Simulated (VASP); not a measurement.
# MnCoGe (P6_3/mmc) in VASP: relaxation of cell and atoms with LDA

Aim: the relaxation of cell and atoms of MnCoGe with LDA.

All numbers are computed with VASP 6.6.1; they aren't measurements. Logs are shortened: lines on timing, memory, paths and dates and some standing lists are left out, and cuts for length are marked.

## 1. The cell of the first run

The structure is hexagonal, space group P6_3/mmc (No. 194). Conventional cell: a = 4.091 Å, b = 4.091 Å, c = 5.144 Å, α = 90.00°, β = 90.00°, γ = 120.00°. Within 3.4 Å of Mn (site symmetry -3m) lie 2 Mn at 2.57 Å and 6 Co at 2.69 Å and 6 Ge at 2.69 Å. Within 3.1 Å of Co (site symmetry -6m2) lie 5 Ge at 2.36 to 2.57 Å and 6 Mn at 2.69 Å. Within 3.1 Å of Ge (site symmetry -6m2) lie 5 Co at 2.36 to 2.57 Å and 6 Mn at 2.69 Å.

## 2. Relaxation of cell and atoms, LDA, collinear spin, ferromagnetic start

The input, INCAR:

```
PREC = Accurate
ENCUT = 600
EDIFF = 1E-7
ISMEAR = -1
SIGMA = 0.1
LREAL = F
LASPH = T
NELM = 200
ALGO = Normal
ISIF = 3
LWAVE = F
LCHARG = F
ISPIN = 2
MAGMOM = 4 4 2.5 2.5 0 0
LORBIT = 11
LMAXMIX = 4
IBRION = 2
NSW = 80
EDIFFG = -0.02
GGA_COMPAT = F
NELMIN = 4
KPAR = 4
```

The input, KPOINTS:

```
regular mesh
0
Gamma
  8 8 6
```

The input, POSCAR:

```
MnCoGe
1.0
    4.0911400000      0.0000000000      0.0000000000
   -2.0455700000      3.5430300000      0.0000000000
    0.0000000000      0.0000000000      5.1438800000
Mn Co Ge
2 2 2
Direct
    0.0000000000      0.0000000000      0.0000000000
    0.0000000000      0.0000000000      0.5000000000
    0.3333333333      0.6666666667      0.7500000000
    0.6666666667      0.3333333333      0.2500000000
    0.6666666667      0.3333333333      0.7500000000
    0.3333333333      0.6666666667      0.2500000000
```

Potentials or basis: VASP PAW LDA potentials, release 64 (Mn_pv, Co, Ge_d).

Command:

```console
$ cat potpaw_LDA.64/Mn_pv/POTCAR potpaw_LDA.64/Co/POTCAR potpaw_LDA.64/Ge_d/POTCAR > POTCAR
$ mpirun -np 4 vasp_std > vasp.out
```

OUTCAR:

```text
PREC = Accurate
   ENCUT = 600
   EDIFF = 1E-7
   ISMEAR = -1
   LREAL = F
   LASPH = T
   NELM = 200
   ISIF = 3
   ISPIN = 2
   LORBIT = 11
   IBRION = 2
   NSW = 80
   EDIFFG = -0.02
   NELMIN = 4

 ion  position               nearest neighbor table
   1  0.000  0.000  0.000-   2 2.57   2 2.57   3 2.69   6 2.69   4 2.69   5 2.69   6 2.69   3 2.69
                             4 2.69   5 2.69   4 2.69   5 2.69   3 2.69   6 2.69
   2  0.000  0.000  0.500-   1 2.57   1 2.57   3 2.69   6 2.69   4 2.69   5 2.69   6 2.69   3 2.69
                             4 2.69   5 2.69   4 2.69   5 2.69   3 2.69   6 2.69
   3  0.333  0.667  0.750-   5 2.36   5 2.36   5 2.36   6 2.57   6 2.57   2 2.69   1 2.69   1 2.69
                             2 2.69   2 2.69   1 2.69
   4  0.667  0.333  0.250-   6 2.36   6 2.36   6 2.36   5 2.57   5 2.57   1 2.69   2 2.69   1 2.69
                             2 2.69   1 2.69   2 2.69
   5  0.667  0.333  0.750-   3 2.36   3 2.36   3 2.36   4 2.57   4 2.57   1 2.69   2 2.69   1 2.69
                             2 2.69   1 2.69   2 2.69
   6  0.333  0.667  0.250-   4 2.36   4 2.36   4 2.36   3 2.57   3 2.57   2 2.69   1 2.69   1 2.69
                             2 2.69   2 2.69   1 2.69

  LATTYP: Found a hexagonal cell.
 ALAT       =     4.0911400000
 C/A-ratio  =     1.2573219201

  Lattice vectors:

 A1 = (   4.0911400000,   0.0000000000,   0.0000000000)
 A2 = (  -2.0455700000,   3.5430300000,   0.0000000000)
 A3 = (   0.0000000000,   0.0000000000,   5.1438800000)

Analysis of symmetry for initial positions (statically):
=====================================================================
 Subroutine PRICEL returns:
 Original cell was already a primitive cell.

 Routine SETGRP: Setting up the symmetry group for a
 hexagonal supercell.

 Subroutine GETGRP returns: Found 24 space group operations
 (whereof 12 operations were pure point group operations)
 out of a pool of 24 trial point group operations.

The static configuration has the point symmetry D_3d.
 The point group associated with its full space group is D_6h.

Analysis of symmetry for dynamics (positions and initial velocities):
=====================================================================
 Subroutine PRICEL returns:
 Original cell was already a primitive cell.

 Routine SETGRP: Setting up the symmetry group for a
 hexagonal supercell.

 Subroutine GETGRP returns: Found 24 space group operations
 (whereof 12 operations were pure point group operations)
 out of a pool of 24 trial point group operations.

The dynamic configuration has the point symmetry D_3d.
 The point group associated with its full space group is D_6h.

Analysis of structural, dynamic, and magnetic symmetry:
=====================================================================
 Subroutine PRICEL returns:
 Original cell was already a primitive cell.

 Routine SETGRP: Setting up the symmetry group for a
 hexagonal supercell.

 Subroutine GETGRP returns: Found 24 space group operations
 (whereof 12 operations were pure point group operations)
 out of a pool of 24 trial point group operations.

The overall configuration has the point symmetry D_3d.
 The point group associated with its full space group is D_6h.

 Subroutine INISYM returns: Found 24 space group operations
 (whereof 12 operations are pure point group operations),
 and found     1 'primitive' translations

----------------------------------------------------------------------------------------

                                     Primitive cell

  volume of cell :      74.5607

  direct lattice vectors                    reciprocal lattice vectors
     4.091140000  0.000000000  0.000000000     0.244430648  0.141122147  0.000000000
    -2.045570000  3.543030000  0.000000000     0.000000000  0.282244294  0.000000000
     0.000000000  0.000000000  5.143880000     0.000000000  0.000000000  0.194405779

  length of vectors
     4.091140000  4.091138986  5.143880000     0.282244224  0.282244294  0.194405779

  position of ions in fractional coordinates (direct lattice)
     0.000000000  0.000000000  0.000000000
     0.000000000  0.000000000  0.500000000
     0.333333333  0.666666667  0.750000000
     0.666666667  0.333333333  0.250000000
     0.666666667  0.333333333  0.750000000
     0.333333333  0.666666667  0.250000000

  ion indices of the primitive-cell ions
   primitive index   ion index
                 1           1
                 2           2
                 3           3
                 4           4
                 5           5
                 6           6

----------------------------------------------------------------------------------------

 KPOINTS: regular mesh

Automatic generation of k-mesh.
 Grid dimensions read from file:
 generate k-points for:    8    8    6

 Generating k-lattice:

  Cartesian coordinates                     Fractional coordinates (reciprocal lattice)
     0.030553831  0.017640268  0.000000000     0.125000000  0.000000000  0.000000000
     0.000000000  0.035280537  0.000000000     0.000000000  0.125000000  0.000000000
     0.000000000  0.000000000  0.032400963     0.000000000  0.000000000  0.166666667

  Length of vectors
     0.035280528  0.035280537  0.032400963

  Shift w.r.t. Gamma in fractional coordinates (k-lattice)
     0.000000000  0.000000000  0.000000000

 Subroutine IBZKPT returns following result:
 ===========================================

 Found     40 irreducible k-points:

 Following reciprocal coordinates:
            Coordinates               Weight
  0.000000  0.000000  0.000000      1.000000
  0.125000 -0.000000  0.000000      6.000000
  0.250000 -0.000000  0.000000      6.000000
  0.375000  0.000000  0.000000      6.000000
  0.500000 -0.000000  0.000000      3.000000
  0.125000  0.125000  0.000000      6.000000
[... 16 lines left out ...]
  0.250000 -0.000000  0.333333     12.000000
  0.375000  0.000000  0.333333     12.000000
 [... further k-points ...]
   k-points           NKPTS =     40   k-points in BZ     NKDIM =     40   number of bands    NBANDS=     50
   number of dos      NEDOS =    301   number of ions     NIONS =      6
   total plane-waves  NPLWV =  54432
   dimension x,y,z NGX =    36 NGY =   36 NGZ =   42
   dimension x,y,z NGXF=    72 NGYF=   72 NGZF=   84
   ions per type =               2   2   2
   NGX,Y,Z   is equivalent  to a cutoff of  14.63, 14.63, 13.57 a.u.
   NGXF,Y,Z  is equivalent  to a cutoff of  29.26, 29.26, 27.15 a.u.
 SYSTEM =  unknown system
   PREC   = accura    normal or accurate (medium, high low for compatibility)
   ISTART =      0    job   : 0-new  1-cont  2-samecut
   ICHARG =      2    charge: 1-file 2-atom 10-const
   ISPIN  =      2    spin polarized calculation?
   LNONCOLLINEAR =      F non collinear calculations
   LSORBIT =      F    spin-orbit coupling
   LASPH  =      T    aspherical Exc in radial PAW
   ENCUT  =  600.0 eV  44.10 Ry    6.64 a.u.   8.17  8.17 10.27*2*pi/ulx,y,z
   NELM   =    200;   NELMIN=  4; NELMDL= -5     # of ELM steps
   EDIFF  = 0.1E-06   stopping-criterion for ELM
   LREAL  =      F    real-space projection
   EDIFFG = -.2E-01   stopping-criterion for IOM
   NSW    =     80    number of steps for IOM
   IBRION =      2    ionic relax: 0-MD 1-quasi-New 2-CG
   NFREE  =      1    steps in history (QN), initial steepest desc. (CG)
   ISIF   =      3    stress and relaxation
   ISYM   =      2    0-nonsym 1-usesym 2-fastsym
   POTIM  = 0.5000    time-step for ionic-motion
   TEBEG  =    0.0;   TEEND  =   0.0 temperature during run
   PSTRESS=    0.0 pullay stress
   NELECT =      72.0000    total number of electrons
   NUPDOWN=      -1.0000    fix difference up-down
   EMIN   =  10.00;   EMAX   =-10.00  energy-range for DOS
   EFERMI =   0.00;   METHOD = LEGACY
   ISMEAR =    -1;   SIGMA  =   0.10  broadening in eV -4-tet -1-fermi 0-gaus
   EFERMI_NEDOS =   21; number of points for ismear=-14 and -15
   IALGO  =     38    algorithm
   IMIX   =      4    mixing-type and parameters
     AMIX     =   0.40;   BMIX     =  1.00
     AMIX_MAG =   1.60;   BMIX_MAG =  1.00
  volume/ion in A,a.u.               =      12.43        83.86
  Fermi-wavevector in a.u.,A,eV,Ry     =   1.618138  3.057838 35.625112  2.618372
  Thomas-Fermi vector in A             =   2.712450
   LORBIT       =     11    0 simple, 1 ext, 2 COOP (PROOUT), +10 PAW based schemes
   GGA     = CA    functional components
   LHFCALC =     F    Hartree Fock is set to
   AEXX    =    0.0000 exact exchange contribution
   IVDW    =     0    specifies the selected vdW correction
   LEPSILON=     F    determine dielectric tensor
   LRPA    =     F    only Hartree local field effects (RPA)
 conjugate gradient relaxation of ions
 spin polarized calculation
  energy-cutoff  :      600.00
  volume of cell :       74.56
 maximum number of plane-waves:      2508
 NGX is ok and might be reduce to    36
   NGX = 17   NGY = 17   NGZ = 21

--------------------------------------- Ionic step        1  -------------------------------------------

 number of electron      72.0000000 magnetization      13.0000000

 number of electron      72.0000019 magnetization       5.6579693

 Free energy of the ion-electron system (eV)
  ---------------------------------------------------
  ext. energy  EPLUGINS =         0.00000000
  ---------------------------------------------------
  free energy    TOTEN  =       -47.76739387 eV

  energy without entropy =      -47.59514308  energy(sigma->0) =      -47.68126848

 E-fermi :   9.5124     XC(G=0): -13.4153

 val. band max:        9.4994487121   @ k =   0.2500   0.1250   0.0000
 cond. band min:       9.5214150256   @ k =   0.3750   0.0000   0.1667
 fundamental gap:      0.0219663135
 Fermi energy:         9.5124353894

 spin component 1

 k-point     1 :       0.0000    0.0000    0.0000
  band No.  band energies     occupation
      1     -39.2005      1.00000
      2     -39.2005      1.00000
      3     -39.1708      1.00000
      4     -39.1708      1.00000
      5     -39.1076      1.00000
      6     -38.8268      1.00000
[... 2441 lines left out ...]
     47      17.6505      0.00000
     48      18.4795      0.00000

 [... further k-points ...]

 [bands above 48 left out]

------------------------ aborting loop because EDIFF is reached ----------------------------------------

  FORCE on cell =-STRESS in cart. coord.  units (eV):
  Direction    XX          YY          ZZ          XY          YZ          ZX
  --------------------------------------------------------------------------------------
  -------------------------------------------------------------------------------------
  Total       -7.6821846     -7.6821795     -7.3957392      0.0000000      0.0000000      0.0000000
  in kB     -165.0765266   -165.0764175   -158.9213223      0.0000000      0.0000000      0.0000000
  external PRESSURE =    -163.0247554 kB  Pullay stress =       0.0000000 kB
[... 145 lines left out ...]
  energy  without entropy=      -47.9776476354  energy(sigma->0) =      -48.06247433

--------------------------------------- Ionic step        5  -------------------------------------------

 number of electron      71.9999978 magnetization       4.8987754

 Free energy of the ion-electron system (eV)
  ---------------------------------------------------
  ext. energy  EPLUGINS =         0.00000000
  ---------------------------------------------------
  free energy    TOTEN  =       -48.15349352 eV

  energy without entropy =      -47.98382261  energy(sigma->0) =      -48.06865806

 E-fermi :  10.8463     XC(G=0): -13.9907

 val. band max:       10.8381254462   @ k =   0.1250   0.1250   0.1667
 cond. band min:      10.8641944436   @ k =   0.1250  -0.0000   0.3333
 fundamental gap:      0.0260689974
 Fermi energy:        10.8462985119

 spin component 1

 k-point     1 :       0.0000    0.0000    0.0000
  band No.  band energies     occupation
      1     -37.7386      1.00000
      2     -37.7386      1.00000
      3     -37.7048      1.00000
      4     -37.6926      1.00000
      5     -37.6926      1.00000
      6     -37.2917      1.00000
[... 2441 lines left out ...]
     47      19.7583      0.00000
     48      20.6008      0.00000

 [... further k-points ...]

 [bands above 48 left out]

------------------------ aborting loop because EDIFF is reached ----------------------------------------

  FORCE on cell =-STRESS in cart. coord.  units (eV):
  Direction    XX          YY          ZZ          XY          YZ          ZX
  --------------------------------------------------------------------------------------
  -------------------------------------------------------------------------------------
  Total        0.0966394      0.0966394     -0.1026572      0.0000000     -0.0000000      0.0000000
  in kB        2.2879741      2.2879727     -2.4304467      0.0000000     -0.0000000      0.0000000
  external PRESSURE =       0.7151667 kB  Pullay stress =       0.0000000 kB
[... 21 lines left out ...]
  FREE ENERGIE OF THE ION-ELECTRON SYSTEM (eV)
  ---------------------------------------------------
  free  energy   TOTEN  =       -48.1534935209 eV

  energy  without entropy=      -47.9838226071  energy(sigma->0) =      -48.06865806

 reached required accuracy - stopping structural energy minimisation

 total charge

# of ion       s       p       d       tot
------------------------------------------
    1        0.318   6.332   5.206  11.856
    2        0.318   6.332   5.206  11.856
    3        0.472   0.575   7.566   8.613
    4        0.472   0.575   7.566   8.613
    5        1.102   1.400  10.148  12.650
    6        1.102   1.400  10.148  12.650
--------------------------------------------------
tot          3.784  16.613  45.841  66.238

 magnetization (x)

# of ion       s       p       d       tot
------------------------------------------
    1        0.008   0.016   2.070   2.094
    2        0.008   0.016   2.070   2.094
    3       -0.010  -0.006   0.360   0.344
    4       -0.010  -0.006   0.360   0.344
    5       -0.005  -0.060   0.015  -0.049
    6       -0.005  -0.060   0.015  -0.049
--------------------------------------------------
tot         -0.014  -0.099   4.890   4.777
```

It took 3.6 min on 4 MPI ranks of Intel Xeon 6975P-C (Granite Rapids), shared host; peak memory 0.4 GiB.

What came out:

- Free energy: -48.1535 eV
- Relaxed volume: 11.28 Å³/atom
- Relaxed cell: a = 3.974 Å, b = 3.974 Å, c = 4.948 Å, α = 90.00°, β = 90.00°, γ = 120.00°
- Space group after relaxing (to 0.1 Å): P6_3/mmc (No. 194)
- Energy gained by relaxing: 64.3 meV/atom
- Ionic steps: 5
- Pressure after relaxing: 0.1 GPa
- Net moment: 4.90 μB per cell
- Site moments: Mn +2.09; Co +0.34; Ge -0.05 μB
- Valence electrons inside the program's atomic spheres: Mn 11.86; Co 8.61; Ge 12.65

The path:
```csv
step,energy change (eV),largest force (eV/Å),pressure (GPa),volume (Å³)
1,0.0000,0.0000,-16.30,74.56
2,0.0732,0.0000,26.19,61.73
3,-0.3798,0.0000,-0.44,67.92
4,-0.3799,0.0000,-0.03,67.79
5,-0.3861,0.0000,0.07,67.67
```

Final structure:
```
Mn Co Ge
1.0
     3.97389    0.00000    0.00000
    -1.98695    3.44149    0.00000
     0.00000    0.00000    4.94824
Mn Co Ge
2 2 2
Cartesian
  -1.9869 3.4415 0.0000
  -1.9869 3.4415 2.4741
  0.0000 2.2943 3.7112
  1.9869 1.1472 1.2371
  1.9869 1.1472 3.7112
  0.0000 2.2943 1.2371
```
